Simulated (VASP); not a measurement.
# Relaxed cell of AlP: a test of cutoff and mesh

Aim: test the relaxed volume of AlP against cutoff and mesh. The starting structure is a computed structure from the Materials Project. The first relaxation on each setting starts from this cell expanded by 3 % in volume.

Program: VASP 6.6.1. Level of theory: Kohn-Sham DFT with plane waves and PAW; PBEsol. Results are calculated unless marked as measured.

## (1) The structure

Symmetry: F-43m, No. 216, cubic system. The conventional cell has a = 5.473 Å, b = 5.473 Å, c = 5.473 Å, α = 90.00°, β = 90.00°, γ = 90.00°. Nearest to P lie 4 Al at 2.37 Å. Al has 4 P at 2.37 Å nearest. Farther neighbours are not listed.

Coordinates:

```xyz
2
Lattice="0.0000 2.7365 2.7365 2.7365 0.0000 2.7365 2.7365 2.7365 0.0000" Properties=species:S:1:pos:R:3 pbc="T T T"
P     1.3682    1.3682    1.3682
Al    0.0000    0.0000    0.0000
```

## (2) Reference relaxation

This run starts from the cell of an earlier relaxation, which isn't shown; the restart sets up the plane waves anew.

The input, INCAR:

```
SYSTEM = AlP
PREC = Accurate
ENCUT = 450
EDIFF = 1E-06
NELM = 100
ISMEAR = 0
SIGMA = 0.03
LREAL = .FALSE.
ALGO = Normal
GGA = PS
NBANDS = 10
LORBIT = 11
LWAVE = .FALSE.
LCHARG = .FALSE.
KPAR = 8
IBRION = 2
NSW = 50
ISIF = 3
EDIFFG = -0.006
```

The input, POSCAR:

```
AlP
1.0
    0.0000000000      2.7355966139      2.7355966139
    2.7355966139      0.0000000000      2.7355966139
    2.7355966139      2.7355966139      0.0000000000
P Al
1 1
Direct
    0.2500000000      0.2500000000      0.2500000000
    0.0000000000      0.0000000000      0.0000000000
```

The input, KPOINTS:

```
Automatic mesh
0
Gamma
8 8 8
0 0 0
```

PAW data sets: P and Al (PBE family, release 64).

Launch:

```bash
> mpirun -np 8 vasp_std
```

What it wrote:

```text
[banner, memory and clock lines left out]
running    8 mpi-ranks, on    1 nodes
 distrk:  each k-point on    1 cores,    8 groups
 distr:  one band on    1 cores,    1 groups

 POSCAR found type information on POSCAR P Al
 POSCAR found :  2 types and       2 ions
|                                                                             |
|           W    W    AA    RRRRR   N    N  II  N    N   GGGG   !!!           |
|           W    W   A  A   R    R  NN   N  II  NN   N  G    G  !!!           |
|           W    W  A    A  R    R  N N  N  II  N N  N  G       !!!           |
|           W WW W  AAAAAA  RRRRR   N  N N  II  N  N N  G  GGG   !            |
|           WW  WW  A    A  R   R   N   NN  II  N   NN  G    G                |
|           W    W  A    A  R    R  N    N  II  N    N   GGGG   !!!           |
|                                                                             |
|     For optimal performance we recommend to set                             |
|       NCORE = 2 up to number-of-cores-per-socket                            |
|     NCORE specifies how many cores store one orbital (NPAR=cpu/NCORE).      |
|     This setting can greatly improve the performance of VASP for DFT.       |
|     The default, NCORE=1 might be grossly inefficient on modern             |
|     multi-core architectures or massively parallel machines. Do your        |
|     Unfortunately you need to use the default for GW and RPA                |
|     calculations (for HF NCORE is supported but not extensively tested      |
|     yet).                                                                   |
|                                                                             |

|                                                                             |
|               ----> ADVICE to this user running VASP <----                  |
|                                                                             |
|     You enforced a specific xc type in the INCAR file but a different       |
|     [... a line on the potential file left out ...]
|     I HOPE YOU KNOW WHAT YOU ARE DOING!                                     |
|                                                                             |

 LDA part: xc-table for (Slater+PW92), standard interpolation
 POSCAR, INCAR and KPOINTS ok, starting setup
 FFT: planning ... GRIDC
 FFT: planning ... GRID_SOFT
 FFT: planning ... GRID
 WAVECAR not read
 entering main loop
       N       E                     dE             d eps       ncg     rms          rms(c)
DAV:   1     0.832104044257E+01    0.83210E+01   -0.28325E+03   596   0.537E+02
DAV:   2    -0.105808844408E+02   -0.18902E+02   -0.17942E+02   736   0.849E+01
DAV:   3    -0.113553936320E+02   -0.77451E+00   -0.77307E+00   720   0.173E+01
DAV:   4    -0.113607977373E+02   -0.54041E-02   -0.54037E-02   754   0.171E+00
DAV:   5    -0.113608612164E+02   -0.63479E-04   -0.63479E-04   676   0.167E-01    0.436E+00
DAV:   6    -0.110509023463E+02    0.30996E+00   -0.60580E-01   650   0.307E+00    0.269E+00
DAV:   7    -0.109976305315E+02    0.53272E-01   -0.21113E-01   716   0.196E+00    0.128E+00
DAV:   8    -0.109950741560E+02    0.25564E-02   -0.14156E-02   638   0.604E-01    0.174E-01
DAV:   9    -0.109949810813E+02    0.93075E-04   -0.79625E-04   648   0.158E-01    0.667E-02
DAV:  10    -0.109950356428E+02   -0.54561E-04   -0.79229E-05   652   0.511E-02    0.853E-03
DAV:  11    -0.109950379833E+02   -0.23405E-05   -0.69855E-06   728   0.145E-02    0.904E-03
DAV:  12    -0.109950382962E+02   -0.31283E-06   -0.94849E-07   382   0.517E-03
   1 F= -.10995038E+02 E0= -.10995038E+02  d E =-.109950E+02
 curvature:   0.00 expect dE= 0.000E+00 dE for cont linesearch  0.000E+00
 trial: gam= 0.00000 g(F)=  0.369E-47 g(S)=  0.247E-07 ort = 0.000E+00 (trialstep = 0.100E+01)
 search vector abs. value=  0.248E-07
 reached required accuracy - stopping structural energy minimisation
```

Elapsed: 4.4 s, on 8 MPI ranks of Intel Xeon Platinum 8488C (Sapphire Rapids), shared host; peak memory 1.2 GiB.

The logs omit lines about the potential files and the build; timing stands in the text.

From OUTCAR (step 2):

```text
ion  position               nearest neighbor table
   1  0.250  0.250  0.250-   2 2.37   2 2.37   2 2.37   2 2.37
   2  0.000  0.000  0.000-   1 2.37   1 2.37   1 2.37   1 2.37

  LATTYP: Found a face centered cubic cell.
 ALAT       =     5.4711932278

 Subroutine GETGRP returns: Found 24 space group operations
 (whereof 24 operations were pure point group operations)

The static configuration has the point symmetry T_d .

 Found     29 irreducible k-points:

   k-points           NKPTS =     29   k-points in BZ     NKDIM =     29   number of bands    NBANDS=     10

   dimension x,y,z NGX =    28 NGY =   28 NGZ =   28
   dimension x,y,z NGXF=    56 NGYF=   56 NGZF=   56

   ENCUT  =  450.0 eV  33.07 Ry    5.75 a.u.   6.69  6.69  6.69*2*pi/ulx,y,z

   NELECT =       8.0000    total number of electrons

 k-points in reciprocal lattice and weights: Automatic mesh
   0.00000000  0.00000000  0.00000000       0.002
   0.12500000  0.00000000  0.00000000       0.016
   0.25000000  0.00000000  0.00000000       0.016
   0.37500000  0.00000000  0.00000000       0.016
   0.50000000  0.00000000  0.00000000       0.008
   0.12500000  0.12500000  0.00000000       0.012
   0.25000000  0.12500000  0.00000000       0.047
   0.37500000  0.12500000  0.00000000       0.047
   0.50000000  0.12500000  0.00000000       0.047
[...]
-0.37500000  0.50000000  0.12500000       0.023
  -0.25000000  0.50000000  0.25000000       0.012

 average (electrostatic) potential at core
       1 -82.5773       2 -74.8407

 E-fermi :   4.6791

 k-point     1 :       0.0000    0.0000    0.0000
  band No.  band energies     occupation
      1      -7.0130      2.00000
      2       4.4793      2.00000
      3       4.4793      2.00000
      4       4.4793      2.00000
      5       7.6310      0.00000
      6       8.9829      0.00000
      7       8.9829      0.00000
      8       8.9829      0.00000
      9      13.2747      0.00000
    ...

 k-point     2 :       0.1250    0.0000    0.0000
  band No.  band energies     occupation
      1      -6.8407      2.00000
      2       3.2396      2.00000
      3       4.3304      2.00000
      4       4.3304      2.00000
      5       8.0747      0.00000
      6       9.2662      0.00000
      7       9.2662      0.00000
      8       9.4801      0.00000
      9      12.7649      0.00000
    ...

 k-point     3 :       0.2500    0.0000    0.0000
  band No.  band energies     occupation
      1      -6.3552      2.00000
      2       1.2837      2.00000
      3       4.0356      2.00000
      4       4.0356      2.00000
      5       7.7025      0.00000
      6       9.5668      0.00000
      7       9.5668      0.00000
      8      11.2831      0.00000
      9      12.7340      0.00000
    ...

  Total        0.0005838      0.0005838      0.0005838      0.0000000      0.0000000     -0.0000000
  in kB        0.0228467      0.0228467      0.0228467      0.0000000      0.0000000     -0.0000000
  external PRESSURE =       0.0228467 kB  Pullay stress =       0.0000000 kB

  energy-cutoff  :      450.00
  volume of cell :       40.94
      direct lattice vectors                 reciprocal lattice vectors
     0.000000000  2.735596614  2.735596614    -0.182775486  0.182775486  0.182775486
     2.735596614  0.000000000  2.735596614     0.182775486 -0.182775486  0.182775486
     2.735596614  2.735596614  0.000000000     0.182775486  0.182775486 -0.182775486

 POSITION                                       TOTAL-FORCE (eV/Angst)
 -----------------------------------------------------------------------------------
      1.36780      1.36780      1.36780         0.000000      0.000000      0.000000
      0.00000      0.00000      0.00000        -0.000000     -0.000000     -0.000000
 -----------------------------------------------------------------------------------
    total drift:                               -0.000000     -0.000000     -0.000000

  FREE ENERGIE OF THE ION-ELECTRON SYSTEM (eV)
  ---------------------------------------------------
  free  energy   TOTEN  =       -10.9950382962 eV

  energy  without entropy=      -10.9950382962  energy(sigma->0) =      -10.99503830

 reached required accuracy - stopping structural energy minimisation

 total charge
# of ion       s       p       d       tot
------------------------------------------
    1        1.008   1.580   0.000   2.589
    2        0.395   0.383   0.000   0.777
--------------------------------------------------
tot          1.403   1.963   0.000   3.366

[... 3 further parts left out ...]
```

CONTCAR:

```
AlP
   1.00000000000000
     0.0000000000000000    2.7355966138999999    2.7355966138999999
     2.7355966138999999    0.0000000000000000    2.7355966138999999
     2.7355966138999999    2.7355966138999999    0.0000000000000000
  P               Al
     1     1
Direct
     0.2500000000000000    0.2500000000000000    0.2500000000000000
     0.0000000000000000    0.0000000000000000    0.0000000000000000
```

The PAW data sets were made with PBE, which is usual practice but a small mismatch for other functionals. The run keeps the 24 symmetry operations of its start, so it cannot find a distortion of lower symmetry.

The reference relaxation ends at 20.472 Å³ an atom. Pressures at 0.985 and 1.015 times this volume, from two more relaxations that aren't shown, give a bulk modulus of 87.0 GPa.

## (3) Relaxation with a cutoff of 260 eV

Against step 2 the input has ENCUT = 260. This run starts from the cell of an earlier relaxation, which isn't shown; the restart sets up the plane waves anew.

INCAR: that of step 2 with these lines changed.

```diff
@@ -2,3 +2,3 @@
 PREC = Accurate
-ENCUT = 450
+ENCUT = 260
 EDIFF = 1E-06
```

The input, POSCAR:

```
AlP
1.0
    0.0000000000      2.7332608686      2.7332608686
    2.7332608686      0.0000000000      2.7332608686
    2.7332608686      2.7332608686      0.0000000000
P Al
1 1
Direct
    0.2500000000      0.2500000000      0.2500000000
    0.0000000000      0.0000000000      0.0000000000
```

KPOINTS is that of step 2.

Launch:

```bash
> mpirun -np 8 vasp_std
```

What it wrote:

```text
[banner, memory and clock lines left out]
running    8 mpi-ranks, on    1 nodes
[...]
[... a notice as in an earlier step ...]

 [... a notice as in an earlier step ...]

 LDA part: xc-table for (Slater+PW92), standard interpolation
 POSCAR, INCAR and KPOINTS ok, starting setup
[...]
entering main loop
       N       E                     dE             d eps       ncg     rms          rms(c)
DAV:   1     0.258527616382E+01    0.25853E+01   -0.20866E+03   622   0.333E+02
DAV:   2    -0.108972423800E+02   -0.13483E+02   -0.12772E+02   784   0.688E+01
DAV:   3    -0.113448944478E+02   -0.44765E+00   -0.44691E+00   706   0.121E+01
DAV:   4    -0.113478240989E+02   -0.29297E-02   -0.29295E-02   730   0.123E+00
[...]
DAV:  10    -0.109820753519E+02   -0.53170E-04   -0.74452E-05   646   0.478E-02    0.895E-03
DAV:  11    -0.109820777418E+02   -0.23899E-05   -0.69499E-06   722   0.135E-02    0.934E-03
DAV:  12    -0.109820780227E+02   -0.28087E-06   -0.88472E-07   362   0.487E-03
   1 F= -.10982078E+02 E0= -.10982078E+02  d E =-.109821E+02
[...]
reached required accuracy - stopping structural energy minimisation
```

The job ended after 2.4 s (8 MPI ranks; peak memory 0.9 GiB; 9.7 s of CPU time).

Parts of OUTCAR (step 3):

```text
  Total       -0.0071820     -0.0071820     -0.0071820     -0.0000000      0.0000000      0.0000000
  in kB       -0.2817625     -0.2817625     -0.2817625     -0.0000000      0.0000000      0.0000000
  external PRESSURE =      -0.2817625 kB  Pullay stress =       0.0000000 kB

 POSITION                                       TOTAL-FORCE (eV/Angst)
 -----------------------------------------------------------------------------------
      1.36663      1.36663      1.36663        -0.000000     -0.000000     -0.000000
      0.00000      0.00000      0.00000         0.000000      0.000000      0.000000
 -----------------------------------------------------------------------------------
    total drift:                               -0.000006     -0.000006     -0.000006

  FREE ENERGIE OF THE ION-ELECTRON SYSTEM (eV)
  ---------------------------------------------------
  free  energy   TOTEN  =       -10.9820780227 eV

  energy  without entropy=      -10.9820780227  energy(sigma->0) =      -10.98207802

[... 2 parts as in an earlier step ...]

[... 2 further parts left out ...]
[key lines of the parts left out:]
E-fermi :   4.6486
```

With a cutoff of 260 eV the cell ends at 20.419 Å³ an atom, -0.26 % from the reference; the bulk modulus is 87.5 GPa against 87.0 GPa.

## (4) Relaxation with a 4×4×4 mesh

Against step 2 the input has a 4×4×4 mesh. This run starts from the cell of an earlier relaxation, which isn't shown; the restart sets up the plane waves anew.

INCAR: that of step 3 with these lines changed.

```diff
@@ -2,3 +2,3 @@
 PREC = Accurate
-ENCUT = 260
+ENCUT = 450
 EDIFF = 1E-06
```

The input, POSCAR:

```
AlP
1.0
    0.0000000000      2.7398659229      2.7398659229
    2.7398659229      0.0000000000      2.7398659229
    2.7398659229      2.7398659229      0.0000000000
P Al
1 1
Direct
    0.2500000000      0.2500000000      0.2500000000
    0.0000000000      0.0000000000      0.0000000000
```

The input, KPOINTS:

```
Automatic mesh
0
Gamma
4 4 4
0 0 0
```

Launch:

```bash
> mpirun -np 8 vasp_std
```

What it wrote:

```text
[... set-up lines as in an earlier step ...]
 entering main loop
       N       E                     dE             d eps       ncg     rms          rms(c)
DAV:   1     0.881721083069E+01    0.88172E+01   -0.29215E+03   160   0.555E+02
DAV:   2    -0.106953294737E+02   -0.19513E+02   -0.17686E+02   232   0.811E+01
DAV:   3    -0.112827551669E+02   -0.58743E+00   -0.58606E+00   202   0.153E+01
DAV:   4    -0.112879148361E+02   -0.51597E-02   -0.51589E-02   194   0.173E+00
[...]
DAV:  10    -0.108943151878E+02   -0.75607E-04   -0.10731E-04   178   0.593E-02    0.730E-03
DAV:  11    -0.108943173604E+02   -0.21726E-05   -0.80713E-06   216   0.154E-02    0.923E-03
DAV:  12    -0.108943177627E+02   -0.40234E-06   -0.97566E-07   126   0.547E-03
   1 F= -.10894318E+02 E0= -.10894318E+02  d E =-.108943E+02
[...]
reached required accuracy - stopping structural energy minimisation
```

Elapsed: 3.2 s, on 8 MPI ranks; peak memory 1.1 GiB; 15 s of CPU time.

From OUTCAR (step 4):

```text
  Total        0.0008480      0.0008480      0.0008480     -0.0000000     -0.0000000      0.0000000
  in kB        0.0330269      0.0330269      0.0330269     -0.0000000     -0.0000000      0.0000000
  external PRESSURE =       0.0330269 kB  Pullay stress =       0.0000000 kB

 POSITION                                       TOTAL-FORCE (eV/Angst)
 -----------------------------------------------------------------------------------
      1.36993      1.36993      1.36993        -0.000000     -0.000000     -0.000000
      0.00000      0.00000      0.00000         0.000000      0.000000      0.000000
 -----------------------------------------------------------------------------------
    total drift:                               -0.000000     -0.000000     -0.000000

  FREE ENERGIE OF THE ION-ELECTRON SYSTEM (eV)
  ---------------------------------------------------
  free  energy   TOTEN  =       -10.8943177627 eV

  energy  without entropy=      -10.8943177627  energy(sigma->0) =      -10.89431776

[... 1 part as in an earlier step ...]

[... 3 further parts left out ...]
[key lines of the parts left out:]
E-fermi :   4.6770
```

With a 4×4×4 mesh the cell ends at 20.568 Å³ an atom, +0.47 % from the reference; the bulk modulus is 87.0 GPa against 87.0 GPa.

(Part 1 of 2 ends here.)

[Lines on the potential files, build, host, timing and source positions are cut from VASP's logs without a mark.]

[Logs are printed without paths, hosts, clocks, repeated set-up lines and the standing remarks that a program may print on its own settings, such as how far it seeks lower states.]

[Hosts, paths, dates, database ids (printed as entryN), source tags and the programs' standing remarks are cut or masked in the printed files.]
